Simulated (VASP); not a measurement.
Set up this calculation in VASP 6.6.1, as the native input.

```
Task                   : single point
Functional             : PBE
Potentials or basis    : VASP PAW PBE potentials, release 64 (Si)
Cutoff                 : 520 eV
k mesh                 : 18 × 18 × 18
Occupations            : gaussian, width 0.1 eV
Spin                   : no spin polarisation
Dipole correction      : no
Further INCAR settings : ALGO = Normal; EDIFF = 1e-06; NBANDS = 11
```

The structure of Si lies in POSCAR:

```
Si
1.0
   -2.4301073688      2.4301073688      1.3390482329
    2.4301073688     -2.4301073688      1.3390482329
    2.4301073688      2.4301073688     -1.3390482329
Si
2
Direct
    0.2500000000      0.7500000000      0.5000000000
    0.5000000000      0.5000000000      0.0000000000
```

One way to write it, as run:

INCAR

```
  PREC = Accurate
  ENCUT = 520
  EDIFF = 1E-6
  ISMEAR = 0
  SIGMA = 0.1
  LREAL = False
  LASPH = True
  NELM = 80
  ALGO = Normal
  ISIF = 2
  LWAVE = False
  LCHARG = False
  GGA = PE
  NBANDS = 11
```

KPOINTS

```
Automatic mesh
0
Gamma
  18 18 18
```

Potentials or basis: VASP PAW PBE potentials, release 64 (Si).

Run with:

```sh
$ cat potpaw_PBE.64/Si/POTCAR > POTCAR
$ mpirun -np 1 vasp_std > vasp.out
```

It gave:

The pressure is -3.0 GPa and the band gap on the k mesh is zero (bands 4 and 5 overlap by 6.18 eV).

Wall time 2.6 min on 1 thread of Intel Xeon 8259CL, on a shared host, peak memory 0.25 GiB.
